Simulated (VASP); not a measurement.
# Tl3Pb2 in VASP: reference runs

How does Tl3Pb2 come out in PBE? The cell is run as given.

All numbers are computed with VASP 6.6.1; they aren't measurements. Logs are shortened: lines on timing, memory, paths and dates and some standing lists are left out, and cuts for length are marked.

### Step 1. The undisturbed slab

The cell holds a slab with vacuum, 5 atoms: a = 3.486 Å, b = 3.486 Å, c = 26.626 Å, α = 90.00°, β = 90.00°, γ = 120.00°.

### Step 2. Single point, PBE (the (0 0 1) slab of TlPb, cut from the database cell, not relaxed)

INCAR reads:

```
  ALGO = Normal
  DIPOL = 0.5 0.5 0.500
  EDIFF = 1E-7
  ENCUT = 520
  GGA = PE
  IDIPOL = 3
  ISIF = 2
  ISMEAR = -1
  LASPH = True
  LCHARG = True
  LDIPOL = True
  LELF = True
  LREAL = False
  LVACPOTAV = True
  LVHAR = True
  LWAVE = False
  NBANDS = 42
  NELM = 80
  PREC = Accurate
  SIGMA = 0.05
```

KPOINTS reads:

```
k-points
0
Gamma
  9 9 1
```

POSCAR reads:

```
Tl3Pb2
1.0
    3.4863518009      0.0000000000      0.0000000000
   -1.7431759004      3.0192692260      0.0000000000
    0.0000000000      0.0000000000     26.6264373032
Tl Pb
3 2
Direct
    0.3333333333      0.6666666667      0.2816749351
    0.0000000000      0.0000000000      0.5000000000
    0.6666666666      0.3333333333      0.7183250649
    0.6666666667      0.3333333333      0.3908374676
    0.3333333333      0.6666666667      0.6091625324
```

Potentials or basis: VASP PAW PBE potentials, release 64 (Tl_d, Pb_d).

Launch:

```
$ cat potpaw_PBE.64/Tl_d/POTCAR potpaw_PBE.64/Pb_d/POTCAR > POTCAR
$ mpirun -np 1 vasp_std > vasp.out
```

OUTCAR:

```text
EDIFF = 1E-7
   ENCUT = 520
   GGA = PE
   ISIF = 2
   ISMEAR = -1
   LASPH = True
   LREAL = False
   NELM = 80
   PREC = Accurate

 ion  position               nearest neighbor table
   1  0.333  0.667  0.282-   4 3.54   4 3.54   4 3.54
   2  0.000  0.000  0.500-   4 3.54   5 3.54   5 3.54   4 3.54   4 3.54   5 3.54
   3  0.667  0.333  0.718-   5 3.54   5 3.54   5 3.54
   4  0.667  0.333  0.391-   2 3.54   2 3.54   2 3.54   1 3.54   1 3.54   1 3.54
   5  0.333  0.667  0.609-   2 3.54   2 3.54   2 3.54   3 3.54   3 3.54   3 3.54

  LATTYP: Found a hexagonal cell.
 ALAT       =     3.4863518009
 C/A-ratio  =     7.6373351927

  Lattice vectors:

 A1 = (   3.4863518009,   0.0000000000,   0.0000000000)
 A2 = (  -1.7431759004,   3.0192692260,   0.0000000000)
 A3 = (   0.0000000000,   0.0000000000,  26.6264373032)

Analysis of symmetry for initial positions (statically):
=====================================================================
 Subroutine PRICEL returns:
 Original cell was already a primitive cell.

 Routine SETGRP: Setting up the symmetry group for a
 hexagonal supercell.

 Subroutine GETGRP returns: Found 12 space group operations
 (whereof 12 operations were pure point group operations)
 out of a pool of 24 trial point group operations.

The static configuration has the point symmetry D_3d.

Analysis of symmetry for dynamics (positions and initial velocities):
=====================================================================
 Subroutine PRICEL returns:
 Original cell was already a primitive cell.

 Routine SETGRP: Setting up the symmetry group for a
 hexagonal supercell.

 Subroutine GETGRP returns: Found 12 space group operations
 (whereof 12 operations were pure point group operations)
 out of a pool of 24 trial point group operations.

The dynamic configuration has the point symmetry D_3d.

 Subroutine INISYM returns: Found 12 space group operations
 (whereof 12 operations are pure point group operations),
 and found     1 'primitive' translations

----------------------------------------------------------------------------------------

                                     Primitive cell

  volume of cell :     280.2761

  direct lattice vectors                    reciprocal lattice vectors
     3.486351801  0.000000000  0.000000000     0.286832786  0.165602986  0.000000000
    -1.743175900  3.019269226  0.000000000     0.000000000  0.331205972  0.000000000
     0.000000000  0.000000000 26.626437303     0.000000000  0.000000000  0.037556658

[... 82 lines left out ...]
   ISIF   =      2    stress and relaxation
   ISYM   =      2    0-nonsym 1-usesym 2-fastsym
   POTIM  = 0.5000    time-step for ionic-motion
   TEBEG  =    0.0;   TEEND  =   0.0 temperature during run
   PSTRESS=    0.0 pullay stress
   NELECT =      67.0000    total number of electrons
   NUPDOWN=      -1.0000    fix difference up-down
   EMIN   =  10.00;   EMAX   =-10.00  energy-range for DOS
   EFERMI =   0.00;   METHOD = LEGACY
   ISMEAR =    -1;   SIGMA  =   0.05  broadening in eV -4-tet -1-fermi 0-gaus
   EFERMI_NEDOS =   21; number of points for ismear=-14 and -15
   IALGO  =     38    algorithm
   IMIX   =      4    mixing-type and parameters
     AMIX     =   0.40;   BMIX     =  1.00
     AMIX_MAG =   1.60;   BMIX_MAG =  1.00
  volume/ion in A,a.u.               =      56.06       378.28
  Fermi-wavevector in a.u.,A,eV,Ry     =   1.016025  1.920009 14.045387  1.032307
  Thomas-Fermi vector in A             =   2.149345
   LORBIT       =      0    0 simple, 1 ext, 2 COOP (PROOUT), +10 PAW based schemes
   GGA     = PE    functional components
   LHFCALC =     F    Hartree Fock is set to
   AEXX    =    0.0000 exact exchange contribution
   IVDW    =     0    specifies the selected vdW correction
   LEPSILON=     F    determine dielectric tensor
   LRPA    =     F    only Hartree local field effects (RPA)
 non-spin polarized calculation
  energy-cutoff  :      520.00
  volume of cell :      280.28
 maximum number of plane-waves:      7611
 NGX is ok and might be reduce to    28
   NGX = 13   NGY = 13   NGZ = 99

 number of electron      66.9999998 magnetization

 dipolmoment           0.000000      0.000000      0.000000 electrons x Angstroem

 Free energy of the ion-electron system (eV)
  ---------------------------------------------------
  ext. energy  EPLUGINS =         0.00000000
  ---------------------------------------------------
  free energy    TOTEN  =       -13.55290647 eV

  energy without entropy =      -13.52867620  energy(sigma->0) =      -13.54079133

 E-fermi :   1.7520     XC(G=0):  -5.9695

 val. band max:        1.7162777048   @ k =   0.3333   0.1111   0.0000
 cond. band min:       1.7857190739   @ k =   0.2222   0.1111   0.0000
 fundamental gap:      0.0694413691
 Fermi energy:         1.7519616779

 k-point     1 :       0.0000    0.0000    0.0000
  band No.  band energies     occupation
      1     -15.1687      2.00000
      2     -15.1669      2.00000
      3     -15.1492      2.00000
      4     -15.1492      2.00000
      5     -15.1490      2.00000
      6     -15.1490      2.00000
[... 529 lines left out ...]
     41       5.0648      0.00000
     42       5.0648      0.00000

------------------------ aborting loop because EDIFF is reached ----------------------------------------

  FORCE on cell =-STRESS in cart. coord.  units (eV):
  Direction    XX          YY          ZZ          XY          YZ          ZX
  --------------------------------------------------------------------------------------
  -------------------------------------------------------------------------------------
  Total        0.6105044      0.6105044      0.1879012      0.0000000      0.0000000      0.0000000
  in kB        3.4899024      3.4899024      1.0741231      0.0000000      0.0000000      0.0000000
  external PRESSURE =       2.6846426 kB  Pullay stress =       0.0000000 kB

 VOLUME and BASIS-vectors are now :
 -----------------------------------------------------------------------------
  energy-cutoff  :      520.00
  volume of cell :      280.28
      direct lattice vectors                 reciprocal lattice vectors
     3.486351801  0.000000000  0.000000000     0.286832786  0.165602986  0.000000000
    -1.743175900  3.019269226  0.000000000     0.000000000  0.331205972  0.000000000
     0.000000000  0.000000000 26.626437303     0.000000000  0.000000000  0.037556658

 POSITION                                       TOTAL-FORCE (eV/Angst)
 -----------------------------------------------------------------------------------
     -0.00000      2.01285      7.50000         0.000000     -0.000000     -0.039863
      0.00000      0.00000     13.31322        -0.000000      0.000000      0.000000
      1.74318      1.00642     19.12644        -0.000000      0.000000      0.039863
      1.74318      1.00642     10.40661         0.000000      0.000000      0.034505
     -0.00000      2.01285     16.21983        -0.000000     -0.000000     -0.034505
 -----------------------------------------------------------------------------------
    total drift:                                0.000000      0.000000     -0.000000

  FREE ENERGIE OF THE ION-ELECTRON SYSTEM (eV)
  ---------------------------------------------------
  free  energy   TOTEN  =       -13.5529064700 eV

  energy  without entropy=      -13.5286761976  energy(sigma->0) =      -13.54079133

 vacuum level on the upper side and lower side of the slab         5.525         5.525
```

stdout:

```text
POSCAR found type information on POSCAR TlPb
 POSCAR found :  2 types and       5 ions
 scaLAPACK will be used
 LDA part: xc-table for (Slater+PW92), standard interpolation
 POSCAR, INCAR and KPOINTS ok, starting setup
 FFT: planning ... GRIDC
 FFT: planning ... GRID_SOFT
 FFT: planning ... GRID
 WAVECAR not read
 entering main loop
 -----------------------------------------------------------------------------
|                                                                             |
|           W    W    AA    RRRRR   N    N  II  N    N   GGGG   !!!           |
|           W    W   A  A   R    R  NN   N  II  NN   N  G    G  !!!           |
|           W    W  A    A  R    R  N N  N  II  N N  N  G       !!!           |
|           W WW W  AAAAAA  RRRRR   N  N N  II  N  N N  G  GGG   !            |
|           WW  WW  A    A  R   R   N   NN  II  N   NN  G    G                |
|           W    W  A    A  R    R  N    N  II  N    N   GGGG   !!!           |
|                                                                             |
|     Did not find any points to average over, which means that no vacuum     |
|     field-free region was found. Please increase the size of  your cell     |
|     in the dimension of the dipole correction to obtain accurate            |
|     workfunction values.                                                    |
|                                                                             |
 -----------------------------------------------------------------------------
```

Wall time 3 min (1 thread of Intel Xeon 6975P-C (Granite Rapids), shared host); peak memory 0.43 GiB.

What came out:

```yaml
Free_energy: -13.5529 eV
Largest_force: 0.040 eV/Å
Band_gap_on_the_k_mesh: none (metal or under the smearing width)
Work_function_of_the_upper_face: 3.77 eV
Work_function_of_the_lower_face: 3.77 eV
```

Forces on the atoms (eV/Å):
```
Tl   0.000  0.000 -0.040
Tl   0.000  0.000  0.000
Tl   0.000  0.000  0.040
Pb   0.000  0.000  0.035
Pb   0.000  0.000 -0.035
```
